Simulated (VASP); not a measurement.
# LiRh (P-6m2) in VASP: a series of runs

Runs on LiRh. Level: PBEsol. Tasks: relaxation of cell and atoms.

Program: VASP 6.6.1. These are calculated values, not measurements. Logs are shortened: lines on timing, memory, paths and dates and some standing lists are left out, and cuts for length are marked.

## (1) The cell of the first run

Symmetry: P-6m2, No. 187, hexagonal system. The conventional cell has a = 2.577 Å, b = 2.577 Å, c = 4.212 Å, α = 90.00°, β = 90.00°, γ = 120.00°. Li (site symmetry -6m2) has 6 Li at 2.58 Å and 6 Rh at 2.58 Å within 3.4 Å. Rh (site symmetry -6m2) has 6 Rh at 2.58 Å and 6 Li at 2.58 Å within 3.4 Å.

## (2) Relaxation of cell and atoms, PBEsol, target pressure 8 GPa, at which the enthalpy is minimised

Input file INCAR:

```
PREC = Accurate
ENCUT = 600
EDIFF = 1E-6
ISMEAR = 0
SIGMA = 0.1
LREAL = False
LASPH = True
NELM = 100
ALGO = Normal
ISIF = 3
LWAVE = False
LCHARG = False
GGA = PS
IBRION = 2
NSW = 70
EDIFFG = -0.008
PSTRESS = 80.0
```

Input file KPOINTS:

```
Automatic mesh
0
Gamma
  18 18 10
```

Input file POSCAR:

```
LiRh
1.0
    2.5774676580      0.0000000000      0.0000000000
   -1.2887338290      2.2321524693      0.0000000000
    0.0000000000      0.0000000000      4.2117933538
Li Rh
1 1
Direct
    0.0000000000      0.0000000000      0.5000000000
    0.6666666667      0.3333333333      0.0000000000
```

Potentials or basis: VASP PAW PBE potentials, release 64 (Li_sv, Rh_pv).

On the command line:

```
$ cat potpaw_PBE.64/Li_sv/POTCAR potpaw_PBE.64/Rh_pv/POTCAR > POTCAR
$ mpirun -np 1 vasp_std > vasp.out
```

OUTCAR:

```text
PREC = Accurate
   ENCUT = 600
   EDIFF = 1E-6
   ISMEAR = 0
   LREAL = False
   LASPH = True
   NELM = 100
   ISIF = 3
   GGA = PS
   IBRION = 2
   NSW = 70
   EDIFFG = -0.008
   PSTRESS = 80.0

 ion  position               nearest neighbor table
   1  0.000  0.000  0.500-   2 2.58   2 2.58   2 2.58   2 2.58   2 2.58   2 2.58
   2  0.667  0.333  0.000-   1 2.58   1 2.58   1 2.58   1 2.58   1 2.58   1 2.58

  LATTYP: Found a hexagonal cell.
 ALAT       =     2.5774676580
 C/A-ratio  =     1.6340819411

  Lattice vectors:

 A1 = (   2.5774676580,   0.0000000000,   0.0000000000)
 A2 = (  -1.2887338290,   2.2321524693,   0.0000000000)
 A3 = (   0.0000000000,   0.0000000000,   4.2117933538)

Analysis of symmetry for initial positions (statically):
=====================================================================
 Subroutine PRICEL returns:
 Original cell was already a primitive cell.

 Routine SETGRP: Setting up the symmetry group for a
 hexagonal supercell.

 Subroutine GETGRP returns: Found 12 space group operations
 (whereof 12 operations were pure point group operations)
 out of a pool of 24 trial point group operations.

The static configuration has the point symmetry D_3h.

Analysis of symmetry for dynamics (positions and initial velocities):
=====================================================================
 Subroutine PRICEL returns:
 Original cell was already a primitive cell.

 Routine SETGRP: Setting up the symmetry group for a
 hexagonal supercell.

 Subroutine GETGRP returns: Found 12 space group operations
 (whereof 12 operations were pure point group operations)
 out of a pool of 24 trial point group operations.

The dynamic configuration has the point symmetry D_3h.

 Subroutine INISYM returns: Found 12 space group operations
 (whereof 12 operations are pure point group operations),
 and found     1 'primitive' translations

----------------------------------------------------------------------------------------

                                     Primitive cell

  volume of cell :      24.2317

  direct lattice vectors                    reciprocal lattice vectors
     2.577467658  0.000000000  0.000000000     0.387977710  0.223999035  0.000000000
    -1.288733829  2.232152469  0.000000000     0.000000000  0.447998071  0.000000000
     0.000000000  0.000000000  4.211793354     0.000000000  0.000000000  0.237428553

  length of vectors
     2.577467658  2.577467658  4.211793354     0.447998071  0.447998071  0.237428553

  position of ions in fractional coordinates (direct lattice)
     0.000000000  0.000000000  0.500000000
     0.666666667  0.333333333  0.000000000

  ion indices of the primitive-cell ions
   primitive index   ion index
[... 97 lines left out ...]
  Thomas-Fermi vector in A             =   2.596407
   LORBIT       =      0    0 simple, 1 ext, 2 COOP (PROOUT), +10 PAW based schemes
   GGA     = PS    functional components
   LHFCALC =     F    Hartree Fock is set to
   AEXX    =    0.0000 exact exchange contribution
   IVDW    =     0    specifies the selected vdW correction
   LEPSILON=     F    determine dielectric tensor
   LRPA    =     F    only Hartree local field effects (RPA)
 conjugate gradient relaxation of ions
 non-spin polarized calculation
 Gauss-broadening in eV      SIGMA  =   0.10
  energy-cutoff  :      600.00
  volume of cell :       24.23
 maximum number of plane-waves:       826
 NGX is ok and might be reduce to    24
   NGX = 11   NGY = 11   NGZ = 17

--------------------------------------- Ionic step        1  -------------------------------------------

 number of electron      18.0000003 magnetization

 Free energy of the ion-electron system (eV)
  ---------------------------------------------------
  ext. energy  EPLUGINS =         0.00000000
  ---------------------------------------------------
  free energy    TOTEN  =       -10.33819041 eV

  energy without entropy =      -10.33264635  energy(sigma->0) =      -10.33541838

------------------------ aborting loop because EDIFF is reached ----------------------------------------

  FORCE on cell =-STRESS in cart. coord.  units (eV):
  Direction    XX          YY          ZZ          XY          YZ          ZX
  --------------------------------------------------------------------------------------
  -------------------------------------------------------------------------------------
  Total        1.5188086      1.5188086      1.0214952      0.0000000     -0.0000000      0.0000000
  in kB      100.4221421    100.4221421     67.5402675      0.0000000     -0.0000000      0.0000000
  external PRESSURE =       9.4615172 kB  Pullay stress =      80.0000000 kB
[... 139 lines left out ...]
--------------------------------------- Ionic step        5  -------------------------------------------

 number of electron      18.0000005 magnetization

 Free energy of the ion-electron system (eV)
  ---------------------------------------------------
  ext. energy  EPLUGINS =         0.00000000
  ---------------------------------------------------
  free energy    TOTEN  =       -10.34174025 eV

  energy without entropy =      -10.33606682  energy(sigma->0) =      -10.33890354

 E-fermi :   7.4137     XC(G=0): -11.8421

 val. band max:        7.4137086967   @ k =   0.2222   0.0000   0.0000
 cond. band min:       7.4137222477   @ k =   0.1111   0.1111   0.1000
 fundamental gap:      0.0000135510
 Fermi energy:         7.4137113954

 k-point     1 :       0.0000    0.0000    0.0000
  band No.  band energies     occupation
      1     -38.3607      2.00000
      2     -38.2696      2.00000
      3     -38.2696      2.00000
      4     -36.9945      2.00000
      5       1.1157      2.00000
      6       3.5054      2.00000
      7       5.1089      2.00000
      8       5.1089      2.00000
      9       7.7564      0.00000
     10       7.7564      0.00000
     11       8.2349      0.00000
     12      15.9054      0.00000
     13      25.1940      0.00000
[... 354 lines left out ...]
  band No.  band energies     occupation
      1     -39.0436      2.00000
      2     -38.5213      2.00000
      3     -38.2387      2.00000
      4     -36.9085      2.00000
      5       2.5334      2.00000
      6       3.6653      2.00000
      7       5.2082      2.00000
      8       6.5639      2.00000
      9       7.1977      1.99775
     10      10.1811      0.00000
     11      13.3638      0.00000
     12      16.1968      0.00000
     13      17.3806      0.00000

 [... further k-points ...]

------------------------ aborting loop because EDIFF is reached ----------------------------------------

  FORCE on cell =-STRESS in cart. coord.  units (eV):
  Direction    XX          YY          ZZ          XY          YZ          ZX
  --------------------------------------------------------------------------------------
  -------------------------------------------------------------------------------------
  Total        1.2167092      1.2167092      1.2142007      0.0000000      0.0000000      0.0000000
  in kB       80.3462196     80.3462196     80.1805706      0.0000000      0.0000000      0.0000000
  external PRESSURE =       0.2910032 kB  Pullay stress =      80.0000000 kB
[... 21 lines left out ...]
  energy  without entropy=      -10.3360668219  energy(sigma->0) =      -10.33890354

  enthalpy is  TOTEN    =        -9.1302739565 eV   P V=        1.2114662923

 reached required accuracy - stopping structural energy minimisation
```

OSZICAR:

```text
N       E                     dE             d eps       ncg     rms          rms(c)
DAV:   1     0.150493232219E+03    0.15049E+03   -0.12202E+04  5772   0.172E+03
DAV:   2    -0.567681700131E+01   -0.15617E+03   -0.15148E+03  6057   0.422E+02
DAV:   3    -0.110350120509E+02   -0.53582E+01   -0.52547E+01 10378   0.667E+01
[... 38 lines left out ...]
DAV:   1    -0.103420085236E+02    0.46447E-03   -0.39188E-03  6107   0.758E-01    0.105E-01
DAV:   2    -0.103417717676E+02    0.23676E-03   -0.13800E-03  6442   0.419E-01    0.475E-02
DAV:   3    -0.103417434515E+02    0.28316E-04   -0.85869E-05  6412   0.111E-01    0.160E-02
DAV:   4    -0.103417402507E+02    0.32008E-05   -0.11800E-05  6892   0.317E-02    0.292E-03
DAV:   5    -0.103417402488E+02    0.18349E-08   -0.64253E-07  3451   0.857E-03
   5 F= -.91302740E+01 E0= -.91274372E+01  d E =-.375456E-03
```

Run time: 6.3 min. Hardware: 1 thread of Oxide Virtual Turin-like, shared host; peak memory 0.2 GiB.

Results:

- Free energy: -10.3417 eV
- Relaxed volume: 12.13 Å³/atom
- Relaxed cell: a = 2.589 Å, b = 2.589 Å, c = 4.181 Å, α = 90.00°, β = 90.00°, γ = 120.00°
- Space group after relaxing (to 0.1 Å): P-6m2 (No. 187)
- Energy change on relaxing (the run minimises the enthalpy): -1.8 meV/atom
- Ionic steps: 5
- Pressure after relaxing: 8.0 GPa
- Band gap on the k mesh: zero (bands 9 and 10 overlap by 2.05 eV)

The path:
| step | energy change (eV) | largest force (eV/Å) | pressure (GPa) | volume (Å³) |
| --- | --- | --- | --- | --- |
| 1 | 0.0000 | 0.0000 | 8.95 | 24.23 |
| 2 | -0.0135 | 0.0000 | 6.51 | 24.48 |
| 3 | -0.0093 | 0.0000 | 7.44 | 24.38 |
| 4 | -0.0043 | 0.0000 | 7.94 | 24.28 |
| 5 | -0.0035 | 0.0000 | 8.03 | 24.26 |

Final structure:
```
CELL_PARAMETERS angstrom
2.58868 0.00000 0.00000
-1.29434 2.24186 0.00000
0.00000 0.00000 4.18065
ATOMIC_POSITIONS crystal
Li 0.00000 0.00000 0.50000
Rh 0.66667 0.33333 0.00000
```

Levels at points of the mesh, in eV from the Fermi level:
| k point | band 6 | band 7 | band 8 | band 9 | band 10 | band 11 | band 12 | band 13 |
| --- | --- | --- | --- | --- | --- | --- | --- | --- |
| (0.00, 0.00, 0.00) | -3.91 | -2.30 | -2.30 | 0.34 | 0.34 | 0.82 | 8.49 | 17.78 |
| (0.50, 0.00, 0.00) | -3.95 | -2.21 | -0.45 | 1.61 | 1.76 | 5.36 | 8.49 | 10.91 |
| (0.00, 0.00, 0.50) | -2.60 | -2.29 | -2.29 | -2.01 | 0.30 | 0.30 | 12.82 | 16.05 |
| (0.50, 0.00, 0.50) | -4.13 | -0.73 | -0.56 | 1.76 | 1.83 | 2.50 | 9.09 | 9.25 |

Caveat: the cutoff is under 1.25 times the usual one of these potentials, so pressure, stress and relaxed cells hold a basis-set (Pulay) error; the cell is relaxed towards a set pressure, so the run minimises the enthalpy, not the energy; the PAW data sets were made with another functional, which shifts forces and pressure a little.

## (3) Relaxation of cell and atoms, PBEsol, target pressure 60 GPa, at which the enthalpy is minimised

This run uses another cell than the first one, of 9.94 Å³/atom.

Input file INCAR:

```
PREC = Accurate
ENCUT = 600
EDIFF = 1E-6
ISMEAR = 0
SIGMA = 0.1
LREAL = F
LASPH = T
NELM = 80
ALGO = Normal
ISIF = 3
LWAVE = F
LCHARG = F
GGA = PS
IBRION = 2
NSW = 70
EDIFFG = -0.008
PSTRESS = 600.0
```

Input file KPOINTS:

```
Automatic mesh
0
Gamma
  21 21 12
```

Input file POSCAR:

```
LiRh
1.0
    2.4580237743      0.0000000000      0.0000000000
   -1.2290118872      2.1287110316      0.0000000000
    0.0000000000      0.0000000000      3.7982775655
Li Rh
1 1
Direct
    0.0000000000      0.0000000000      0.5000000000
    0.6666666667      0.3333333333      0.0000000000
```

Potentials or basis: VASP PAW PBE potentials, release 64 (Li_sv, Rh_pv).

On the command line:

```
$ cat potpaw_PBE.64/Li_sv/POTCAR potpaw_PBE.64/Rh_pv/POTCAR > POTCAR
$ mpirun -np 1 vasp_std > vasp.out
```

It took 4.9 min on 1 thread of Oxide Virtual Turin-like, shared host; peak memory 0.2 GiB.

It converged, with:

- Free energy: -9.4099 eV
- Relaxed volume: 9.65 Å³/atom
- Relaxed cell: a = 2.469 Å, b = 2.469 Å, c = 3.657 Å, α = 90.00°, β = 90.00°, γ = 120.00°
- Space group after relaxing (to 0.1 Å): P-6m2 (No. 187)
- Energy change on relaxing (the run minimises the enthalpy): +91.8 meV/atom
- Ionic steps: 5
- Pressure after relaxing: 60.0 GPa
- Band gap on the k mesh: zero (bands 9 and 10 overlap by 2.27 eV)

Step by step:
```tsv
step	energy change (eV)	largest force (eV/Å)	pressure (GPa)	volume (Å³)
1	0.0000	0.0000	54.22	19.87
2	0.3666	0.0000	69.81	18.85
3	0.2245	0.0000	63.92	19.21
4	0.1589	0.0000	56.46	19.39
5	0.1836	0.0000	59.99	19.30
```

Final structure:
```cif
data_structure
_symmetry_space_group_name_H-M 'P 1'
_symmetry_Int_Tables_number 1
_cell_length_a 2.4688
_cell_length_b 2.4688
_cell_length_c 3.6565
_cell_angle_alpha 90.000
_cell_angle_beta 90.000
_cell_angle_gamma 120.000
_cell_volume 19.30
loop_
_atom_site_label
_atom_site_type_symbol
_atom_site_fract_x
_atom_site_fract_y
_atom_site_fract_z
_atom_site_occupancy
Li1 Li 0.00000 0.00000 0.50000 1
Rh1 Rh 0.66667 0.33333 0.00000 1
```

Levels at points of the mesh, in eV from the Fermi level:
```tsv
k point	band 7	band 8	band 9	band 10	band 11	band 12
(0.00, 0.00, 0.00)	-2.83	-2.83	0.48	0.48	1.93	12.24
(0.00, 0.00, 0.50)	-2.80	-2.46	-1.58	0.35	0.35	15.67
```

Caveat: the cutoff is under 1.25 times the usual one of these potentials, so pressure, stress and relaxed cells hold a basis-set (Pulay) error; the cell is relaxed towards a set pressure, so the run minimises the enthalpy, not the energy; the PAW data sets were made with another functional, which shifts forces and pressure a little.
